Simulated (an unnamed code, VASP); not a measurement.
## IrO2: VASP beside the unnamed code

One calculation is typed for both programs; each brings its own data sets and cutoff. How far apart do they land? The cell comes out of the VASP series on this material, whose earlier steps may have relaxed, scaled or displaced it; both programs get it as it stands.

Main program and level: unnamed code; plane waves, with VASP 6.6.1 beside it; relaxation of cell and atoms at PBEsol with D3(BJ) and relaxation of cell and atoms at PBEsol, spin-orbit coupling.

## (1) The structure

Symmetry: P4_2/mnm, No. 136, tetragonal system. Conventional cell: a = 4.465 Å, b = 4.465 Å, c = 3.158 Å, α = 90.00°, β = 90.00°, γ = 90.00°. Nearest to Ir lie 6 O at 1.95 to 1.99 Å. O has 3 Ir at 1.95 to 1.99 Å nearest. Farther neighbours and most contacts between anions are not listed.

Structure file:

```
Ir O
1.0
     4.46529    0.00000    0.00000
     0.00000    4.46529    0.00000
     0.00000    0.00000    3.15786
Ir O
2 4
Direct
  0.50000 0.50000 0.50000
  0.00000 0.00000 0.00000
  0.80898 0.19102 0.50000
  0.69102 0.69102 0.00000
  0.19102 0.80898 0.50000
  0.30898 0.30898 0.00000
```

## (2) VASP: relaxation of cell and atoms, PBEsol with D3(BJ)

The relaxed volume is the usual yardstick between codes: its relative difference is about their pressure difference at one cell divided by the bulk modulus.

Lines of VASP's logs that name or quote its potential files are left out.

Contents of INCAR:

```
SYSTEM = IrO2
PREC = Accurate
ENCUT = 520
EDIFF = 1E-06
NELM = 100
ISMEAR = 1
SIGMA = 0.15
LREAL = .FALSE.
ALGO = Normal
GGA = PS
IVDW = 12
NBANDS = 27
LASPH = .TRUE.
LORBIT = 11
LWAVE = .FALSE.
LCHARG = .FALSE.
KPAR = 8
IBRION = 2
NSW = 50
ISIF = 3
EDIFFG = -0.006
```

Contents of POSCAR:

```
IrO2
1.0
    4.4652872718      0.0000000000      0.0000000000
    0.0000000000      4.4652872718      0.0000000000
    0.0000000000      0.0000000000      3.1578583612
Ir O
2 4
Direct
    0.5000000000      0.5000000000      0.5000000000
    0.0000000000      0.0000000000      0.0000000000
    0.8089821916      0.1910178084      0.5000000000
    0.6910178084      0.6910178084      0.0000000000
    0.1910178084      0.8089821916      0.5000000000
    0.3089821916      0.3089821916      0.0000000000
```

Contents of KPOINTS:

```
Automatic mesh
0
Gamma
8 8 10
0 0 0
```

PAW data sets: Ir and O (PBE family, release 64).

The run is started by

```bash
> mpirun -np 8 vasp_std
```

Numbers of over 12 decimals in the logs are rounded to 6 here.

Log:

```text
[banner, memory and clock lines left out]
running    8 mpi-ranks, on    1 nodes
 distrk:  each k-point on    1 cores,    8 groups
 distr:  one band on    1 cores,    1 groups

 POSCAR found type information on POSCAR IrO
 POSCAR found :  2 types and       6 ions
|                                                                             |
|           W    W    AA    RRRRR   N    N  II  N    N   GGGG   !!!           |
|           W    W   A  A   R    R  NN   N  II  NN   N  G    G  !!!           |
|           W    W  A    A  R    R  N N  N  II  N N  N  G       !!!           |
|           W WW W  AAAAAA  RRRRR   N  N N  II  N  N N  G  GGG   !            |
|           WW  WW  A    A  R   R   N   NN  II  N   NN  G    G                |
|           W    W  A    A  R    R  N    N  II  N    N   GGGG   !!!           |
|                                                                             |
|     For optimal performance we recommend to set                             |
|       NCORE = 2 up to number-of-cores-per-socket                            |
|     NCORE specifies how many cores store one orbital (NPAR=cpu/NCORE).      |
|     This setting can greatly improve the performance of VASP for DFT.       |
|     The default, NCORE=1 might be grossly inefficient on modern             |
|     multi-core architectures or massively parallel machines. Do your        |
|     Unfortunately you need to use the default for GW and RPA                |
|     calculations (for HF NCORE is supported but not extensively tested      |
|     yet).                                                                   |
|                                                                             |

|                                                                             |
|               ----> ADVICE to this user running VASP <----                  |
|                                                                             |
|     You enforced a specific xc type in the INCAR file but a different       |
|     [... a line on the potential file left out ...]
|     I HOPE YOU KNOW WHAT YOU ARE DOING!                                     |
|                                                                             |

 LDA part: xc-table for (Slater+PW92), standard interpolation
 POSCAR, INCAR and KPOINTS ok, starting setup
 FFT: planning ... GRIDC
 FFT: planning ... GRID_SOFT
 FFT: planning ... GRID
 WAVECAR not read
 entering main loop
       N       E                     dE             d eps       ncg     rms          rms(c)
DAV:   1     0.459674306022E+03    0.45967E+03   -0.21400E+04  4868   0.156E+03
DAV:   2    -0.109748420575E+01   -0.46077E+03   -0.44396E+03  4956   0.444E+02
DAV:   3    -0.510670394663E+02   -0.49970E+02   -0.48284E+02  6559   0.151E+02
DAV:   4    -0.527978597957E+02   -0.17308E+01   -0.17170E+01  5801   0.273E+01
DAV:   5    -0.528375796734E+02   -0.39720E-01   -0.39701E-01  6318   0.432E+00    0.501E+01
DAV:   6    -0.462452979964E+02    0.65923E+01   -0.32861E+01  7235   0.562E+01    0.217E+01
DAV:   7    -0.456874560371E+02    0.55784E+00   -0.43566E+00  7295   0.264E+01    0.151E+01
DAV:   8    -0.455552312122E+02    0.13222E+00   -0.50393E-01  7418   0.849E+00    0.682E-01
DAV:   9    -0.455511026882E+02    0.41285E-02   -0.33417E-02  5168   0.131E+00    0.380E-01
DAV:  10    -0.455492207966E+02    0.18819E-02   -0.93548E-03  6118   0.104E+00    0.326E-01
DAV:  11    -0.455490780409E+02    0.14276E-03   -0.92880E-04  6979   0.260E-01    0.703E-02
DAV:  12    -0.455490711214E+02    0.69195E-05   -0.85596E-05  5620   0.729E-02    0.748E-03
DAV:  13    -0.455490709227E+02    0.19860E-06   -0.50998E-06  5513   0.265E-02
   1 F= -.46819363E+02 E0= -.46820082E+02  d E =-.468194E+02
 curvature:   0.00 expect dE= 0.000E+00 dE for cont linesearch  0.000E+00
 trial: gam= 0.00000 g(F)=  0.106E-06 g(S)=  0.225E-04 ort = 0.000E+00 (trialstep = 0.100E+01)
 search vector abs. value=  0.227E-04
 bond charge predicted
       N       E                     dE             d eps       ncg     rms          rms(c)
DAV:   1    -0.455484773975E+02    0.59372E-03   -0.32992E-03  5130   0.485E-01    0.699E-02
DAV:   2    -0.455484124334E+02    0.64964E-04   -0.13496E-04  5892   0.859E-02    0.427E-02
DAV:   3    -0.455483985972E+02    0.13836E-04   -0.65126E-05  6007   0.642E-02    0.133E-02
DAV:   4    -0.455483985916E+02    0.55375E-08   -0.37586E-06  4632   0.142E-02
   2 F= -.46819359E+02 E0= -.46820078E+02  d E =0.458849E-05
 trial-energy change:    0.000005  1 .order   -0.000001   -0.000023    0.000022
 step:   0.3531(harm=  0.5124)  dis= 0.00001  next Energy=   -46.819367 (dE=-0.377E-05)
 bond charge predicted
       N       E                     dE             d eps       ncg     rms          rms(c)
DAV:   1    -0.455488722499E+02   -0.47365E-03   -0.14292E-03  5127   0.319E-01    0.448E-02
DAV:   2    -0.455488449528E+02    0.27297E-04   -0.57625E-05  5647   0.556E-02    0.274E-02
DAV:   3    -0.455488388318E+02    0.61210E-05   -0.26931E-05  6121   0.421E-02    0.851E-03
DAV:   4    -0.455488385118E+02    0.32001E-06   -0.12374E-06  2691   0.862E-03
   3 F= -.46819367E+02 E0= -.46820085E+02  d E =-.336907E-05
 curvature:  -0.23 expect dE=-0.117E-05 dE for cont linesearch -0.115E-07
 trial: gam= 0.27245 g(F)=  0.504E-06 g(S)=  0.460E-05 ort =-0.107E-05 (trialstep = 0.871E+00)
 search vector abs. value=  0.620E-05
 reached required accuracy - stopping structural energy minimisation
```

OUTCAR, selected parts (step 2):

```text
ion  position               nearest neighbor table
   1  0.500  0.500  0.500-   3 1.95   5 1.95   4 1.99   6 1.99   4 1.99   6 1.99
   2  0.000  0.000  0.000-   4 1.95   6 1.95   5 1.99   3 1.99   3 1.99   5 1.99
   3  0.809  0.191  0.500-   1 1.95   2 1.99   2 1.99
   4  0.691  0.691  0.000-   2 1.95   1 1.99   1 1.99
   5  0.191  0.809  0.500-   1 1.95   2 1.99   2 1.99
   6  0.309  0.309  0.000-   2 1.95   1 1.99   1 1.99

  LATTYP: Found a simple tetragonal cell.
 ALAT       =     4.4652872718
 C/A-ratio  =     0.7072016130

 Subroutine GETGRP returns: Found 16 space group operations
 (whereof  8 operations were pure point group operations)

The static configuration has the point symmetry D_2h.
 The point group associated with its full space group is D_4h.

 Found     90 irreducible k-points:

   k-points           NKPTS =     90   k-points in BZ     NKDIM =     90   number of bands    NBANDS=     27

   dimension x,y,z NGX =    36 NGY =   36 NGZ =   24
   dimension x,y,z NGXF=    72 NGYF=   72 NGZF=   48

   ENCUT  =  520.0 eV  38.22 Ry    6.18 a.u.   8.30  8.30  5.87*2*pi/ulx,y,z

   NELECT =      42.0000    total number of electrons

 k-points in reciprocal lattice and weights: Automatic mesh
   0.00000000  0.00000000  0.00000000       0.002
   0.12500000  0.00000000  0.00000000       0.006
   0.25000000  0.00000000  0.00000000       0.006
   0.37500000  0.00000000  0.00000000       0.006
   0.50000000  0.00000000  0.00000000       0.003
   0.12500000  0.12500000  0.00000000       0.006
   0.25000000  0.12500000  0.00000000       0.013
   0.37500000  0.12500000  0.00000000       0.013
   0.50000000  0.12500000  0.00000000       0.006
[...]
0.50000000  0.37500000  0.50000000       0.006
   0.50000000  0.50000000  0.50000000       0.002

 Edisp (eV)   -1.27096

 average (electrostatic) potential at core
       1 -53.1494       2 -53.1494       3 -70.4091       4 -70.4091       5 -70.4091
       6 -70.4091

 E-fermi :   6.3345

 k-point     1 :       0.0000    0.0000    0.0000
  band No.  band energies     occupation
    ...
     17       3.8011      2.00000
     18       3.8011      2.00000
     19       3.9058      2.00000
     20       3.9638      2.00000
     21       4.0786      2.00000
     22       7.1201     -0.00000
     23       7.6158     -0.00000
     24      10.5296      0.00000
     25      10.5693      0.00000
     26      10.5693      0.00000
    ...

 k-point     2 :       0.1250    0.0000    0.0000
  band No.  band energies     occupation
    ...
     17       3.8871      2.00000
     18       3.9536      2.00000
     19       4.1134      2.00000
     20       4.2572      2.00000
     21       4.3136      2.00000
     22       7.3784     -0.00000
     23       7.5052     -0.00000
     24      10.4695      0.00000
     25      10.4962      0.00000
     26      10.8150      0.00000
    ...

 k-point     3 :       0.2500    0.0000    0.0000
  band No.  band energies     occupation
    ...
     17       4.2018      2.00000
     18       4.3231      2.00000
     19       4.5818      2.00000
     20       4.6074      2.00000
     21       4.8040      2.00000
     22       7.1015     -0.00000
     23       8.1423     -0.00000
     24      10.2306      0.00000
     25      10.3046      0.00000
     26      11.4813      0.00000
    ...

 Edisp (eV)   -1.27053

  Total       0.00405     0.00405     0.02322     0.00000     0.00000     0.00000
  in kB       0.10309     0.10309     0.59106     0.00000     0.00000     0.00000
  external pressure =        0.27 kB  Pullay stress =        0.00 kB

  energy-cutoff  :      520.00
  volume of cell :       62.95
      direct lattice vectors                 reciprocal lattice vectors
     4.464818577  0.000000000  0.000000000     0.223973266 -0.000000000  0.000000000
     0.000000000  4.464818577  0.000000000     0.000000000  0.223973266  0.000000000
     0.000000000  0.000000000  3.157933859     0.000000000  0.000000000  0.316662744

 POSITION                                       TOTAL-FORCE (eV/Angst)
 -----------------------------------------------------------------------------------
      2.23241      2.23241      1.57897        -0.000000      0.000000      0.000000
      0.00000      0.00000      0.00000        -0.000000      0.000000      0.000000
      3.61195      0.85287      1.57897         0.001143     -0.001143      0.000000
      3.08528      3.08528      0.00000        -0.001143     -0.001143      0.000000
      0.85287      3.61195      1.57897        -0.001143      0.001143      0.000000
      1.37954      1.37954      0.00000         0.001143      0.001143      0.000000
 -----------------------------------------------------------------------------------
    total drift:                                0.000000     -0.000000     -0.000000

  FREE ENERGIE OF THE ION-ELECTRON SYSTEM (eV)
  ---------------------------------------------------
  free  energy   TOTEN  =       -46.8193666981 eV

  energy  without entropy=      -46.8215225095  energy(sigma->0) =      -46.82008530

 reached required accuracy - stopping structural energy minimisation

 total charge
# of ion       s       p       d       tot
------------------------------------------
    1        0.638   0.861   6.914   8.413
    2        0.638   0.861   6.914   8.413
    3        1.548   3.451   0.000   4.999
    4        1.548   3.451   0.000   4.999
    5        1.548   3.451   0.000   4.999
    6        1.548   3.451   0.000   4.999
--------------------------------------------------
tot          7.469  15.525  13.828  36.822

[... 3 further parts left out ...]
```

CONTCAR:

```
IrO2
   1.00000000000000
     4.4648185770404769    0.0000000000000000    0.0000000000000000
     0.0000000000000000    4.4648185770404769    0.0000000000000000
     0.0000000000000000    0.0000000000000000    3.1579338590473780
  Ir              O
     2     4
Direct
     0.5000000000000000    0.5000000000000000    0.5000000000000000
     0.0000000000000000    0.0000000000000000    0.0000000000000000
     0.8089801937910096    0.1910198062089905    0.5000000000000000
     0.6910198062089904    0.6910198062089904    0.0000000000000000
     0.1910198062089905    0.8089801937910096    0.5000000000000000
     0.3089801937910095    0.3089801937910095    0.0000000000000000
```

This run has no spin polarisation, although Ir can carry a moment. The PAW data sets were made with PBE, which is usual practice but a small mismatch for other functionals. The run keeps the 16 symmetry operations of its start, so it cannot find a distortion of lower symmetry.

[end of part 1 of 2]

[Lines on the potential files, build, host, timing and source positions are cut from VASP's logs without a mark.]

[Logs are printed without paths, hosts, clocks, repeated set-up lines and the standing remarks that a program may print on its own settings, such as how far it seeks lower states.]

[Hosts, paths, dates, database ids (printed as entryN), source tags and the programs' standing remarks are cut or masked in the printed files.]
